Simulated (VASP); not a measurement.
# A VASP study of CdGeAs2 (PBEsol): structure first, properties next, part 5 of 6

How well does PBEsol reproduce what experiment finds for CdGeAs2? The cell is relaxed first, and properties follow on it. The start is a computed cell from the Materials Project.

VASP 6.6.1; PBEsol; plane waves and PAW (Cd, Ge_d, As).

So far, gap on the k-mesh (eV): step 2 (relaxing cell and atoms (PBEsol)) 0.222; step 3 (second relaxation) 0.222; step 6 (total and projected DOS (PBEsol)) 0.136. The relaxed cell has a = 5.949, c = 11.290 Å (conventional setting).

## 7. Zone-centre phonons (PBEsol) (continued)

From OUTCAR (step 7):

```text
   k-points           NKPTS =     40   k-points in BZ     NKDIM =     40   number of bands    NBANDS=     44

   NELECT =      72.0000    total number of electrons

  Total       -0.0661372     -0.0661372      0.0212145      0.0000000     -0.0000000      0.0000000
  in kB       -0.5304912     -0.5304912      0.1701635      0.0000000     -0.0000000      0.0000000
  external PRESSURE =      -0.2969396 kB  Pullay stress =       0.0000000 kB

 POSITION                                       TOTAL-FORCE (eV/Angst)
 -----------------------------------------------------------------------------------
      2.97426      0.00000      2.82248        -0.000000      0.000000      0.000000
      0.00000      0.00000      5.64496        -0.000000      0.000000      0.000000
      0.00000      0.00000      0.00000        -0.000000      0.000000     -0.000000
      0.00000      2.97426      2.82248        -0.000000      0.000000     -0.000000
      1.33518      4.46139      1.41124        -0.001361      0.000000     -0.000000
      1.48713      1.63908      4.23372        -0.000000      0.001361      0.000000
      1.63908     -1.48713      7.05620         0.001361      0.000000      0.000000
      1.48713      1.33518     -1.41124        -0.000000     -0.001361     -0.000000
 -----------------------------------------------------------------------------------
    total drift:                               -0.000007     -0.000007     -0.000000

 Eigenvectors and eigenvalues of the dynamical matrix
 ----------------------------------------------------

   1 f  =    7.772666 THz    48.837099 2PiTHz  259.268223 cm-1    32.145148 meV
             X         Y         Z           dx          dy          dz
      2.974258  0.000000  2.822479    -0.044897   -0.007802    0.000000
      0.000000  0.000000  5.644958    -0.043595    0.013271   -0.000000
      0.000000  0.000000  0.000000    -0.496757   -0.133500    0.000000
      0.000000  2.974258  2.822479    -0.476539    0.193650    0.000000
      1.335178  4.461387  1.411239     0.176526   -0.022060    0.016796
      1.487129  1.639080  4.233718     0.356955   -0.010909    0.271785
      1.639080 -1.487129  7.056197     0.176526   -0.022060   -0.016796
      1.487129  1.335178 -1.411239     0.356955   -0.010909   -0.271785

   2 f  =    7.772666 THz    48.837099 2PiTHz  259.268223 cm-1    32.145148 meV
             X         Y         Z           dx          dy          dz
      2.974258  0.000000  2.822479    -0.007802    0.044897    0.000000
      0.000000  0.000000  5.644958     0.013271    0.043595    0.000000
      0.000000  0.000000  0.000000    -0.133500    0.496757   -0.000000
      0.000000  2.974258  2.822479     0.193650    0.476539   -0.000000
      1.335178  4.461387  1.411239    -0.010909   -0.356955    0.271785
      1.487129  1.639080  4.233718    -0.022060   -0.176526   -0.016796
      1.639080 -1.487129  7.056197    -0.010909   -0.356955   -0.271785
      1.487129  1.335178 -1.411239    -0.022060   -0.176526    0.016796

   3 f  =    7.752392 THz    48.709714 2PiTHz  258.591956 cm-1    32.061302 meV
             X         Y         Z           dx          dy          dz
      2.974258  0.000000  2.822479    -0.000000   -0.000000   -0.000376
      0.000000  0.000000  5.644958    -0.000000   -0.000000   -0.000376
      0.000000  0.000000  0.000000    -0.000000   -0.000000   -0.470897
      0.000000  2.974258  2.822479    -0.000000   -0.000000   -0.470897
      1.335178  4.461387  1.411239     0.000000   -0.291604    0.232583
      1.487129  1.639080  4.233718     0.291604    0.000000    0.232583
      1.639080 -1.487129  7.056197     0.000000    0.291604    0.232583
      1.487129  1.335178 -1.411239    -0.291604    0.000000    0.232583

   4 f  =    7.432112 THz    46.697338 2PiTHz  247.908579 cm-1    30.736733 meV
             X         Y         Z           dx          dy          dz
      2.974258  0.000000  2.822479     0.077583   -0.048854   -0.000000
      0.000000  0.000000  5.644958    -0.059454   -0.069793    0.000000
[...]
0.000000  0.000000  5.644958    -0.000000   -0.000000   -0.061287
      0.000000  0.000000  0.000000    -0.000000   -0.000000    0.507106
      0.000000  2.974258  2.822479     0.000000   -0.000000   -0.507106
      1.335178  4.461387  1.411239    -0.345751   -0.000000    0.000000
      1.487129  1.639080  4.233718    -0.000000   -0.345751   -0.000000
      1.639080 -1.487129  7.056197     0.345751   -0.000000   -0.000000
      1.487129  1.335178 -1.411239    -0.000000    0.345751    0.000000

   7 f  =    6.005107 THz    37.731201 2PiTHz  200.308815 cm-1    24.835117 meV
             X         Y         Z           dx          dy          dz
      2.974258  0.000000  2.822479    -0.000000    0.000000   -0.354484
      0.000000  0.000000  5.644958    -0.000000   -0.000000   -0.354484
      0.000000  0.000000  0.000000     0.000000   -0.000000   -0.122612
      0.000000  2.974258  2.822479    -0.000000   -0.000000   -0.122612
      1.335178  4.461387  1.411239     0.000000    0.320478    0.277394
      1.487129  1.639080  4.233718    -0.320478   -0.000000    0.277394
      1.639080 -1.487129  7.056197    -0.000000   -0.320478    0.277394
      1.487129  1.335178 -1.411239     0.320478    0.000000    0.277394

   8 f  =    5.999907 THz    37.698529 2PiTHz  200.135362 cm-1    24.813611 meV
             X         Y         Z           dx          dy          dz
      2.974258  0.000000  2.822479     0.000000   -0.000000    0.000000
      0.000000  0.000000  5.644958     0.000000    0.000000    0.000000
      0.000000  0.000000  0.000000     0.000000   -0.000000    0.000000
      0.000000  2.974258  2.822479    -0.000000    0.000000    0.000000
      1.335178  4.461387  1.411239     0.000000    0.268110   -0.422039
      1.487129  1.639080  4.233718     0.268110    0.000000    0.422039
      1.639080 -1.487129  7.056197     0.000000   -0.268110   -0.422039
      1.487129  1.335178 -1.411239    -0.268110    0.000000    0.422039

   9 f  =    5.924404 THz    37.224128 2PiTHz  197.616847 cm-1    24.501355 meV
             X         Y         Z           dx          dy          dz
      2.974258  0.000000  2.822479    -0.365980    0.174001    0.000000
      0.000000  0.000000  5.644958    -0.100586   -0.392556    0.000000
      0.000000  0.000000  0.000000    -0.011093    0.026673    0.000000
      0.000000  2.974258  2.822479     0.013392   -0.025596    0.000000
      1.335178  4.461387  1.411239    -0.039901    0.152036    0.191854
      1.487129  1.639080  4.233718     0.324562   -0.018691   -0.409564
      1.639080 -1.487129  7.056197    -0.039901    0.152036   -0.191854
      1.487129  1.335178 -1.411239     0.324562   -0.018691    0.409564

  10 f  =    5.924404 THz    37.224128 2PiTHz  197.616847 cm-1    24.501355 meV
             X         Y         Z           dx          dy          dz
      2.974258  0.000000  2.822479    -0.174001   -0.365980   -0.000000
      0.000000  0.000000  5.644958     0.392556   -0.100586   -0.000000
      0.000000  0.000000  0.000000    -0.026673   -0.011093   -0.000000
      0.000000  2.974258  2.822479     0.025596    0.013392    0.000000
      1.335178  4.461387  1.411239     0.018691    0.324562    0.409564
      1.487129  1.639080  4.233718    -0.152036   -0.039901    0.191854
      1.639080 -1.487129  7.056197     0.018691    0.324562   -0.409564
      1.487129  1.335178 -1.411239    -0.152036   -0.039901   -0.191854

  11 f  =    5.604359 THz    35.213227 2PiTHz  186.941301 cm-1    23.177757 meV
             X         Y         Z           dx          dy          dz
      2.974258  0.000000  2.822479    -0.000000   -0.000000   -0.000000
      0.000000  0.000000  5.644958     0.000000   -0.000000    0.000000
      0.000000  0.000000  0.000000    -0.000000    0.000000    0.000000
      0.000000  2.974258  2.822479     0.000000   -0.000000   -0.000000
    [... 145 further lines ...]
      1.639080 -1.487129  7.056197     0.000000   -0.003065   -0.335411
      1.487129  1.335178 -1.411239     0.003065   -0.000000   -0.335411

 ELASTIC MODULI CONTR FROM IONIC RELAXATION (kBar)
 Direction    XX          YY          ZZ          XY          YZ          ZX
 --------------------------------------------------------------------------------
 XX         -26.2658     14.9258      2.6658      0.0000     -0.0000     -0.0000
 YY          14.9258    -26.2658      2.6658     -0.0000     -0.0000      0.0000
 ZZ           2.6658      2.6658     -1.2534     -0.0000      0.0000      0.0000
 XY           0.0000     -0.0000     -0.0000   -237.2372     -0.0000      0.0000
 YZ          -0.0000     -0.0000      0.0000     -0.0000   -256.0421     -0.0000
 ZX          -0.0000     -0.0000      0.0000     -0.0000     -0.0000   -252.2206
 --------------------------------------------------------------------------------

[... 7 parts as in an earlier step ...]

[... 3 further parts left out ...]
```

Energies printed during the response cycles are not total energies of the cell. The gap is under twice the smearing width, so the edge states are partly filled and the run can't tell a small gap from a semimetal. Methfessel-Paxton smearing is not meant for a cell with a gap.

Numbers from this step:

```
bands                          : 44
irreducible k-points           : 40
pressure of the cell           : -0.02969 GPa
largest force of the cell      : 0.001361 eV/Å
Fermi energy                   : 2.949 eV
valence top at k               : 0.1429, 0, 0
gap on the k-mesh              : 0.1629 eV
least direct gap on the k-mesh : 0.2220 eV
```

Transverse limit, no LO-TO splitting. Modes at Γ, with each element's share of the kinetic energy:

```csv
mode,frequency (cm⁻¹),symmetry,Cd %,Ge %,As %
1,-0.9,acoustic,33,22,45
2,-0.1,acoustic,34,22,45
3,-0.1,acoustic,34,22,45
4,41.0,E,60,6,34
5,41.0,E,60,6,34
6,66.6,B,42,30,27
7,70.0,B,70,11,20
8,87.0,E,20,38,41
9,87.0,E,20,38,41
10,154.6,E,51,29,19
11,154.6,E,51,29,19
12,182.1,A2,0,0,100
13,186.3,B,29,38,33
14,186.9,A1,0,0,100
15,197.6,E,33,0,67
16,197.6,E,33,0,67
17,200.1,A2,0,0,100
18,200.3,B,25,3,72
19,247.2,B,1,51,48
20,247.9,E,2,51,47
21,247.9,E,2,51,47
22,258.6,B,0,44,56
23,259.3,E,0,53,47
24,259.3,E,0,53,47
```

Displacements in mode 4 (41.0 cm⁻¹), the largest set to 1:
```
Cd1  1.00  0.13  0.00
Cd2 -0.98  0.25  0.00
Ge3 -0.36 -0.19  0.00
Ge4  0.33 -0.23  0.00
As5 -0.04  0.52  0.47
As6  0.03 -0.60 -0.03
As7 -0.04  0.52 -0.47
As8  0.03 -0.60  0.03
```

Displacements in mode 22 (258.6 cm⁻¹), the largest set to 1:
```
Cd1  0.00  0.00  0.00
Cd2  0.00  0.00  0.00
Ge3  0.00  0.00 -1.00
Ge4  0.00  0.00 -1.00
As5  0.00 -0.61  0.49
As6  0.61  0.00  0.49
As7  0.00  0.61  0.49
As8 -0.61  0.00  0.49
```

The three acoustic modes lie within 0.9 cm⁻¹ of zero, and all others are real. By the characters of their eigenvectors the optical modes sort into (cm⁻¹) Raman active: E 41, B 67, B 70, E 87, E 155, B 186, A1 187, E 198, B 200, B 247 and more; infrared active: E 41, B 67, E 87, E 155, E 198, B 200, E 248, B 259, E 259; silent: A2 182, A2 200. In this point group the infrared-active B modes are B2 and the others B1.

Wall times in the study that this comes from, which may hold more runs than are used here (VASP, PBEsol, CdGeAs2, 8 atoms, cutoff 410 eV), all on 4 MPI ranks of AMD EPYC 9R45 (Zen 5), shared host:

| run | k-mesh | runs | wall time |
| --- | --- | --- | --- |
| cell relaxation | 5×5×5 | 2 | 35 s to 2 min each |
| SCF | 5×5×5 | 1 | 30 s |
| SCF and bands | 5×5×5 | 1 | 3.1 min |
| SCF and DOS | 8×8×8 | 1 | 1.7 min |
| DFPT phonons | 7×7×7 | 1 | 37 min |
| SCF and field gradients | 5×5×5 | 1 | 39 s |

(Part 5 of 6 ends here.)

[Lines on the potential files, build, host, timing and source positions are cut from VASP's logs without a mark.]

[Logs are printed without paths, hosts, clocks, repeated set-up lines and the standing remarks that a program may print on its own settings, such as how far it seeks lower states.]

[Hosts, paths, dates, database ids (printed as entryN), source tags and the programs' standing remarks are cut or masked in the printed files.]

[A measured line is paired with the nearest computed mode of its activity, which favours agreement.]

[In band tables of VASP the shares of atoms and orbitals are scaled to a sum of 1 inside the atoms' spheres.]
